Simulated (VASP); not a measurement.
# A VASP study of GaSb (PBE + D3(BJ)): structure first, properties next, part 4 of 4

Wanted: the relaxed cell of GaSb and its properties. The start is a cell from a database of measured crystal structures.

VASP 6.6.1; PBE with D3(BJ); plane waves and PAW (Ga_d, Sb).

So far, gap on the k-mesh (eV): step 7 (volume scan with PBE + D3(BJ)) 0.437.

The database entry behind the starting cell differs from later determinations by our own check (about 0.4 % long), so it need not match the best structure at ambient conditions.

## Step 8: Volume scan with PBE + D3(BJ) (run 2)

The input, INCAR:

```
SYSTEM = GaSb
PREC = Accurate
ENCUT = 400
EDIFF = 1E-06
NELM = 100
ISMEAR = 0
SIGMA = 0.05
LREAL = .FALSE.
ALGO = Normal
GGA = PE
IVDW = 12
NBANDS = 15
LORBIT = 11
LWAVE = .FALSE.
LCHARG = .FALSE.
KPAR = 2
ISIF = 2
```

The input, POSCAR:

```
GaSb
1.0
    0.0000000000      3.0239988834      3.0239988834
    3.0239988834      0.0000000000      3.0239988834
    3.0239988834      3.0239988834      0.0000000000
Ga Sb
1 1
Direct
    0.0000000000      0.0000000000      0.0000000000
    0.2500000000      0.2500000000      0.2500000000
```

The input, KPOINTS:

```
Automatic mesh
0
Gamma
6 6 6
0 0 0
```

Potentials, in the order of the species: Ga_d and Sb (PBE family, release 64).

Launch:

```console
mpirun -np 2 vasp_std
```

The log of the run:

```text
[... set-up lines as in an earlier step ...]
 entering main loop
       N       E                     dE             d eps       ncg     rms          rms(c)
DAV:   1     0.763614678182E+02    0.76361E+02   -0.78336E+03   480   0.129E+03
DAV:   2    -0.184577702132E+01   -0.78207E+02   -0.76050E+02   550   0.275E+02
DAV:   3    -0.725201424679E+01   -0.54062E+01   -0.53950E+01   592   0.631E+01
DAV:   4    -0.733893561875E+01   -0.86921E-01   -0.86912E-01   606   0.906E+00
DAV:   5    -0.734124881856E+01   -0.23132E-02   -0.23132E-02   616   0.129E+00    0.335E+00
DAV:   6    -0.729034061710E+01    0.50908E-01   -0.67688E-02   720   0.422E+00    0.203E+00
DAV:   7    -0.727544091273E+01    0.14900E-01   -0.45185E-02   550   0.179E+00    0.358E-01
DAV:   8    -0.727647329118E+01   -0.10324E-02   -0.47889E-03   629   0.853E-01    0.919E-02
DAV:   9    -0.727698118434E+01   -0.50789E-03   -0.74562E-04   529   0.226E-01    0.370E-02
DAV:  10    -0.727699791619E+01   -0.16732E-04   -0.30717E-05   635   0.396E-02    0.112E-02
DAV:  11    -0.727702363209E+01   -0.25716E-04   -0.34880E-05   515   0.386E-02    0.590E-03
DAV:  12    -0.727702422989E+01   -0.59780E-06   -0.12441E-06   594   0.887E-03
   1 F= -.79676307E+01 E0= -.79676307E+01  d E =-.169111E-06
```

Elapsed: 3.6 s, on 2 MPI ranks of AMD EPYC 9R45, shared host; peak memory 0.27 GiB.

Parts of OUTCAR (step 8):

```text
   ENCUT  =  400.0 eV  29.40 Ry    5.42 a.u.   6.97  6.97  6.97*2*pi/ulx,y,z

   NELECT =      18.0000    total number of electrons

 E-fermi :   5.3841

 k-point     1 :       0.0000    0.0000    0.0000
  band No.  band energies     occupation
    ...
      5      -9.8239      2.00000
      6      -6.4855      2.00000
      7       5.2391      1.99996
      8       5.2391      1.99996
      9       5.2391      1.99996
     10       5.5199      0.00012
     11       7.9950      0.00000
     12       7.9950      0.00000
     13       7.9950      0.00000
     14      11.0760      0.00000
    ...

 Edisp (eV)   -0.69061

  Total       0.73224     0.73224     0.73224    -0.00000     0.00000     0.00000
  in kB      21.21245    21.21245    21.21245    -0.00000     0.00000     0.00000
  external pressure =       21.21 kB  Pullay stress =        0.00 kB

 POSITION                                       TOTAL-FORCE (eV/Angst)
 -----------------------------------------------------------------------------------
      0.00000      0.00000      0.00000         0.000000      0.000000      0.000000
      1.51200      1.51200      1.51200        -0.000000     -0.000000     -0.000000
 -----------------------------------------------------------------------------------
    total drift:                                0.000004      0.000004      0.000004

  FREE ENERGIE OF THE ION-ELECTRON SYSTEM (eV)
  ---------------------------------------------------
  free  energy   TOTEN  =        -7.9676307418 eV

  energy  without entropy=       -7.9676305727  energy(sigma->0) =       -7.96763066

[... 4 parts as in an earlier step ...]

[... 12 further parts left out ...]
```

This step gave:

```
free energy (TOTEN)            : -7.968 eV
Fermi energy                   : 5.384 eV
pressure                       : 2.121 GPa
gap on the k-mesh              : 0.2808 eV
least direct gap on the k-mesh : 0.2808 eV
```

The pressure falls from 3.48 to 2.12 GPa.

The run ends at a pressure of 2.12 GPa.

## Step 9: Volume scan with PBE + D3(BJ) (run 3)

INCAR is that of step 8.

The input, POSCAR:

```
GaSb
1.0
    0.0000000000      3.0448547072      3.0448547072
    3.0448547072      0.0000000000      3.0448547072
    3.0448547072      3.0448547072      0.0000000000
Ga Sb
1 1
Direct
    0.0000000000      0.0000000000      0.0000000000
    0.2500000000      0.2500000000      0.2500000000
```

KPOINTS is that of step 8.

Launch:

```console
mpirun -np 2 vasp_std
```

The log of the run:

```text
[... set-up lines as in an earlier step ...]
 entering main loop
       N       E                     dE             d eps       ncg     rms          rms(c)
DAV:   1     0.701456865286E+02    0.70146E+02   -0.77165E+03   488   0.123E+03
DAV:   2    -0.241242132600E+01   -0.72558E+02   -0.70770E+02   564   0.259E+02
DAV:   3    -0.728519162147E+01   -0.48728E+01   -0.47850E+01   564   0.602E+01
DAV:   4    -0.736321227515E+01   -0.78021E-01   -0.78014E-01   600   0.862E+00
[...]
DAV:  10    -0.730426473541E+01   -0.18810E-04   -0.31933E-05   580   0.391E-02    0.106E-02
DAV:  11    -0.730429028385E+01   -0.25548E-04   -0.35365E-05   550   0.387E-02    0.593E-03
DAV:  12    -0.730429089313E+01   -0.60928E-06   -0.11745E-06   572   0.849E-03
   1 F= -.79795101E+01 E0= -.79794703E+01  d E =-.796287E-04
```

Run time: 3.8 s. Hardware: 2 MPI ranks; peak memory 0.26 GiB.

OUTCAR, selected parts (step 9):

```text
 Edisp (eV)   -0.67522

  Total       0.32322     0.32322     0.32322    -0.00000    -0.00000     0.00000
  in kB       9.17223     9.17223     9.17223    -0.00000    -0.00000     0.00000
  external pressure =        9.17 kB  Pullay stress =        0.00 kB

 POSITION                                       TOTAL-FORCE (eV/Angst)
 -----------------------------------------------------------------------------------
      0.00000      0.00000      0.00000        -0.000000     -0.000000      0.000000
      1.52243      1.52243      1.52243         0.000000      0.000000     -0.000000
 -----------------------------------------------------------------------------------
    total drift:                                0.000004      0.000004      0.000004

  FREE ENERGIE OF THE ION-ELECTRON SYSTEM (eV)
  ---------------------------------------------------
  free  energy   TOTEN  =        -7.9795100992 eV

  energy  without entropy=       -7.9794304705  energy(sigma->0) =       -7.97947028

[... 1 part as in an earlier step ...]

[... 2 further parts left out ...]
[key lines of the parts left out:]
E-fermi :   5.0964
```

The pressure falls from 2.12 to 0.92 GPa.

The run ends at a pressure of 0.92 GPa.

## Step 10: Volume scan with PBE + D3(BJ) (run 4)

INCAR is that of step 9.

The input, POSCAR:

```
GaSb
1.0
    0.0000000000      3.0654286739      3.0654286739
    3.0654286739      0.0000000000      3.0654286739
    3.0654286739      3.0654286739      0.0000000000
Ga Sb
1 1
Direct
    0.0000000000      0.0000000000      0.0000000000
    0.2500000000      0.2500000000      0.2500000000
```

KPOINTS is that of step 9.

Launch:

```console
mpirun -np 2 vasp_std
```

The log of the run:

```text
[... set-up lines as in an earlier step ...]
 entering main loop
       N       E                     dE             d eps       ncg     rms          rms(c)
DAV:   1     0.763339028968E+02    0.76334E+02   -0.76956E+03   480   0.126E+03
DAV:   2    -0.148388423773E+01   -0.77818E+02   -0.75046E+02   550   0.278E+02
DAV:   3    -0.727957300842E+01   -0.57957E+01   -0.57833E+01   536   0.655E+01
DAV:   4    -0.737872199218E+01   -0.99149E-01   -0.99127E-01   628   0.965E+00
[...]
DAV:  10    -0.732339567031E+01   -0.32739E-04   -0.37325E-05   586   0.400E-02    0.946E-03
DAV:  11    -0.732341900317E+01   -0.23333E-04   -0.32649E-05   550   0.384E-02    0.565E-03
DAV:  12    -0.732341979194E+01   -0.78877E-06   -0.12939E-06   609   0.861E-03
   1 F= -.79838059E+01 E0= -.79836000E+01  d E =-.411861E-03
```

Run time: 3.4 s. Hardware: 2 MPI ranks; peak memory 0.26 GiB.

Parts of OUTCAR (step 10):

```text
 Edisp (eV)   -0.66039

  Total      -0.00873    -0.00873    -0.00873     0.00000     0.00000     0.00000
  in kB      -0.24290    -0.24290    -0.24290     0.00000     0.00000     0.00000
  external pressure =       -0.24 kB  Pullay stress =        0.00 kB

 POSITION                                       TOTAL-FORCE (eV/Angst)
 -----------------------------------------------------------------------------------
      0.00000      0.00000      0.00000        -0.000000     -0.000000     -0.000000
      1.53271      1.53271      1.53271         0.000000      0.000000      0.000000
 -----------------------------------------------------------------------------------
    total drift:                                0.000004      0.000004      0.000004

  FREE ENERGIE OF THE ION-ELECTRON SYSTEM (eV)
  ---------------------------------------------------
  free  energy   TOTEN  =        -7.9838059113 eV

  energy  without entropy=       -7.9833940505  energy(sigma->0) =       -7.98359998

[... 2 parts as in an earlier step ...]

[... 1 further part left out ...]
[key lines of the parts left out:]
E-fermi :   4.8356
```

The pressure falls from 0.92 to -0.02 GPa.

The run ends at a pressure of -0.02 GPa.

## Step 11: Volume scan with PBE + D3(BJ) (run 5)

INCAR is that of step 10.

The input, POSCAR:

```
GaSb
1.0
    0.0000000000      3.0857301177      3.0857301177
    3.0857301177      0.0000000000      3.0857301177
    3.0857301177      3.0857301177      0.0000000000
Ga Sb
1 1
Direct
    0.0000000000      0.0000000000      0.0000000000
    0.2500000000      0.2500000000      0.2500000000
```

KPOINTS is that of step 10.

Launch:

```console
mpirun -np 2 vasp_std
```

The log of the run:

```text
[... set-up lines as in an earlier step ...]
 entering main loop
       N       E                     dE             d eps       ncg     rms          rms(c)
DAV:   1     0.784510701525E+02    0.78451E+02   -0.77853E+03   480   0.128E+03
DAV:   2    -0.127451439726E+01   -0.79726E+02   -0.76909E+02   557   0.287E+02
DAV:   3    -0.728267338987E+01   -0.60082E+01   -0.59941E+01   564   0.651E+01
DAV:   4    -0.738736252795E+01   -0.10469E+00   -0.10466E+00   636   0.977E+00
[...]
DAV:  10    -0.733530372630E+01   -0.43983E-04   -0.44750E-05   614   0.424E-02    0.860E-03
DAV:  11    -0.733532452054E+01   -0.20794E-04   -0.29322E-05   508   0.361E-02    0.565E-03
DAV:  12    -0.733532542970E+01   -0.90915E-06   -0.14581E-06   609   0.860E-03
   1 F= -.79814013E+01 E0= -.79812228E+01  d E =-.357091E-03
```

Run time: 3.6 s. Hardware: 2 MPI ranks; peak memory 0.25 GiB; 5.5 s of CPU time.

From OUTCAR (step 11):

```text
 Edisp (eV)   -0.64608

  Total      -0.35350    -0.35350    -0.35350    -0.00000    -0.00000    -0.00000
  in kB      -9.63819    -9.63819    -9.63819    -0.00000    -0.00000    -0.00000
  external pressure =       -9.64 kB  Pullay stress =        0.00 kB

 POSITION                                       TOTAL-FORCE (eV/Angst)
 -----------------------------------------------------------------------------------
      0.00000      0.00000      0.00000        -0.000000     -0.000000     -0.000000
      1.54287      1.54287      1.54287         0.000000      0.000000      0.000000
 -----------------------------------------------------------------------------------
    total drift:                                0.000003      0.000003      0.000004

  FREE ENERGIE OF THE ION-ELECTRON SYSTEM (eV)
  ---------------------------------------------------
  free  energy   TOTEN  =        -7.9814013447 eV

  energy  without entropy=       -7.9810442541  energy(sigma->0) =       -7.98122280

[... 1 part as in an earlier step ...]

[... 2 further parts left out ...]
[key lines of the parts left out:]
E-fermi :   4.6309
```

The pressure falls from -0.02 to -0.96 GPa.

The run ends at a pressure of -0.96 GPa.

## Step 12: Volume scan with PBE + D3(BJ) (run 6)

INCAR is that of step 11.

The input, POSCAR:

```
GaSb
1.0
    0.0000000000      3.1057678877      3.1057678877
    3.1057678877      0.0000000000      3.1057678877
    3.1057678877      3.1057678877      0.0000000000
Ga Sb
1 1
Direct
    0.0000000000      0.0000000000      0.0000000000
    0.2500000000      0.2500000000      0.2500000000
```

KPOINTS is that of step 11.

Launch:

```console
mpirun -np 2 vasp_std
```

The log of the run:

```text
[... set-up lines as in an earlier step ...]
 entering main loop
       N       E                     dE             d eps       ncg     rms          rms(c)
DAV:   1     0.748094275339E+02    0.74809E+02   -0.75560E+03   480   0.126E+03
DAV:   2    -0.159948749043E+01   -0.76409E+02   -0.73491E+02   550   0.272E+02
DAV:   3    -0.729045561560E+01   -0.56910E+01   -0.56775E+01   564   0.641E+01
DAV:   4    -0.738956633929E+01   -0.99111E-01   -0.99088E-01   607   0.962E+00
[...]
DAV:  11    -0.734022383190E+01   -0.18129E-04   -0.26677E-05   536   0.374E-02    0.557E-03
DAV:  12    -0.734022492766E+01   -0.10958E-05   -0.17492E-06   617   0.866E-03    0.112E-03
DAV:  13    -0.734022471683E+01    0.21083E-06   -0.61951E-08   359   0.263E-03
   1 F= -.79724908E+01 E0= -.79723123E+01  d E =-.357089E-03
```

Run time: 4.4 s. Hardware: 2 MPI ranks; peak memory 0.29 GiB; 6.9 s of CPU time.

From OUTCAR (step 12):

```text
 Edisp (eV)   -0.63227

  Total      -0.67730    -0.67730    -0.67730     0.00000     0.00000     0.00000
  in kB     -18.11138   -18.11138   -18.11138     0.00000     0.00000     0.00000
  external pressure =      -18.11 kB  Pullay stress =        0.00 kB

 POSITION                                       TOTAL-FORCE (eV/Angst)
 -----------------------------------------------------------------------------------
      0.00000      0.00000      0.00000         0.000000      0.000000      0.000000
      1.55288      1.55288      1.55288        -0.000000     -0.000000     -0.000000
 -----------------------------------------------------------------------------------
    total drift:                                0.000002      0.000002      0.000001

  FREE ENERGIE OF THE ION-ELECTRON SYSTEM (eV)
  ---------------------------------------------------
  free  energy   TOTEN  =        -7.9724907978 eV

  energy  without entropy=       -7.9721337091  energy(sigma->0) =       -7.97231225

[... 1 part as in an earlier step ...]

[... 2 further parts left out ...]
[key lines of the parts left out:]
E-fermi :   4.4402
```

The pressure falls from -0.96 to -1.81 GPa.

The run ends at a pressure of -1.81 GPa.

## Step 13: Volume scan with PBE + D3(BJ) (run 7)

A prediction first. A parabola through the 6 pressures of evenly scaled cells so far, P = -0.07 -48.9 t +132 t² GPa with t = ln(V/V₁) and V₁ the volume at scale 1, gives -2.47 GPa at t = +0.0583.

INCAR is that of step 12.

The input, POSCAR:

```
GaSb
1.0
    0.0000000000      3.1255503821      3.1255503821
    3.1255503821      0.0000000000      3.1255503821
    3.1255503821      3.1255503821      0.0000000000
Ga Sb
1 1
Direct
    0.0000000000      0.0000000000      0.0000000000
    0.2500000000      0.2500000000      0.2500000000
```

KPOINTS is that of step 12.

Launch:

```console
mpirun -np 2 vasp_std
```

The log of the run:

```text
[... set-up lines as in an earlier step ...]
 entering main loop
       N       E                     dE             d eps       ncg     rms          rms(c)
DAV:   1     0.740949497795E+02    0.74095E+02   -0.76113E+03   488   0.120E+03
DAV:   2    -0.198570889902E+01   -0.76081E+02   -0.73861E+02   550   0.272E+02
DAV:   3    -0.729719095751E+01   -0.53115E+01   -0.53002E+01   557   0.627E+01
DAV:   4    -0.738568094374E+01   -0.88490E-01   -0.88468E-01   614   0.903E+00
[...]
DAV:  11    -0.733878205964E+01   -0.14582E-04   -0.22185E-05   578   0.348E-02    0.506E-03
DAV:  12    -0.733878330159E+01   -0.12419E-05   -0.20300E-06   576   0.844E-03    0.187E-03
DAV:  13    -0.733878303726E+01    0.26432E-06   -0.10421E-07   415   0.330E-03
   1 F= -.79577106E+01 E0= -.79575321E+01  d E =-.357089E-03
```

The job ended after 4.4 s (2 MPI ranks; peak memory 0.29 GiB; 6.9 s of CPU time).

Parts of OUTCAR (step 13):

```text
 Edisp (eV)   -0.61893

  Total      -0.98358    -0.98358    -0.98358     0.00000    -0.00000    -0.00000
  in kB     -25.80534   -25.80534   -25.80534     0.00000    -0.00000    -0.00000
  external pressure =      -25.81 kB  Pullay stress =        0.00 kB

 POSITION                                       TOTAL-FORCE (eV/Angst)
 -----------------------------------------------------------------------------------
      0.00000      0.00000      0.00000         0.000000      0.000000      0.000000
      1.56278      1.56278      1.56278        -0.000000     -0.000000     -0.000000
 -----------------------------------------------------------------------------------
    total drift:                                0.000002      0.000002      0.000001

  FREE ENERGIE OF THE ION-ELECTRON SYSTEM (eV)
  ---------------------------------------------------
  free  energy   TOTEN  =        -7.9577106112 eV

  energy  without entropy=       -7.9573535225  energy(sigma->0) =       -7.95753207

[... 1 part as in an earlier step ...]

[... 2 further parts left out ...]
[key lines of the parts left out:]
E-fermi :   4.2572
```

The pressure falls from -1.81 to -2.58 GPa. The parabola predicted -2.47 GPa, +0.11 GPa off.

## Step 14: Side by side

Times are for 2 MPI ranks of AMD EPYC 9R45, shared host. Results by setting:

| no. | volume scale | energy above the lowest point (meV/atom) | pressure (GPa) | time | memory (GiB) |
| --- | --- | --- | --- | --- | --- |
| 1 | 0.94 | 18.65 | 3.478 | 3.8 s | 0.27 |
| 2 | 0.96 | 7.98 | 2.121 | 3.6 s | 0.27 |
| 3 | 0.98 | 2.06 | 0.9172 | 3.8 s | 0.26 |
| 4 | 1 | 0 | -0.02429 | 3.4 s | 0.26 |
| 5 | 1.02 | 1.19 | -0.9638 | 3.6 s | 0.25 |
| 6 | 1.04 | 5.64 | -1.811 | 4.4 s | 0.29 |
| 7 | 1.06 | 13.03 | -2.581 | 4.4 s | 0.29 |

## Step 15: Fit for PBE + D3(BJ)

This step: Birch-Murnaghan fit, PBE with D3(BJ); plane waves and PAW (VASP 6.6.1).

No new run; the numbers come from the runs before.

This step gave:

```
pressure derivative of the bulk modulus : 4.754
r.m.s. error of the fit                 : 7.90e-5 eV/atom
minimum inside the sampled range        : yes
bulk modulus                            : 48.26 GPa
equilibrium volume of the fit           : 28.86 Å³/atom
```

Table of energy above the fitted minimum by volume:

| volume (Å³/atom) | energy above the fitted minimum (eV/atom) |
| --- | --- |
| 27.08 | 0.0188 |
| 27.65 | 0.00812 |
| 28.23 | 0.00220 |
| 28.81 | 1.4e-4 |
| 29.38 | 0.00132 |
| 29.96 | 0.00578 |
| 30.53 | 0.0132 |

The fitted volume lies +0.19 % from the relaxed one. At a finite cutoff and mesh the minimum of the energy and the zero of the stress don't quite coincide, and the relaxation stops at a threshold.

## Step 16: What came out

| Property | Result |
| --- | --- |
| relaxed volume | 28.81 Å³/atom |
| relaxed conventional cell a, b, c | 6.131, 6.131, 6.131 Å |
| space group after relaxing, within 0.02 Å | F-43m (No. 216) |
| band gap | none; the bands touch or overlap by little |
| DOS at the Fermi level | 0 states/eV/cell |
| highest zone-centre mode | 221 cm⁻¹ |
| bulk modulus from the fit | 48.3 GPa |
| volume from the fit | 28.9 Å³/atom |

What this shows: With PBE + D3(BJ), GaSb relaxes to 28.81 Å³/atom in space group F-43m (held by the symmetry of the run), has valence and conduction bands that touch or overlap by little (a semimetal, or a small gap that this level closes) and has a bulk modulus of 48.3 GPa. Against the listed cell the volume lies +0.6 %. Bands along the symmetry lines (PBE + D3(BJ)): Of the bands kept, 1 crosses the Fermi level on this path. Zone-centre phonons (PBE + D3(BJ)): The highest mode in this list at Γ, 220.5 cm⁻¹, has its largest share on Ga (64 % of the kinetic energy). Spin-orbit coupling is left out, and with elements this heavy it would split and shift bands near the edges, and it can change the kind of a small gap. Modes at Γ alone can't show that the crystal is stable at other wave vectors, and the LO-TO splitting is not included. No search among competing phases was made, and a listed structure need not be the one stable at ambient conditions. All values are for a static lattice at zero temperature.

[Lines on the potential files, build, host, timing and source positions are cut from VASP's logs without a mark.]

[Logs are printed without paths, hosts, clocks, repeated set-up lines and the standing remarks that a program may print on its own settings, such as how far it seeks lower states.]

[Hosts, paths, dates, database ids (printed as entryN), source tags and the programs' standing remarks are cut or masked in the printed files.]

[A measured line is paired with the nearest computed mode of its activity, which favours agreement.]

[In band tables of VASP the shares of atoms and orbitals are scaled to a sum of 1 inside the atoms' spheres.]
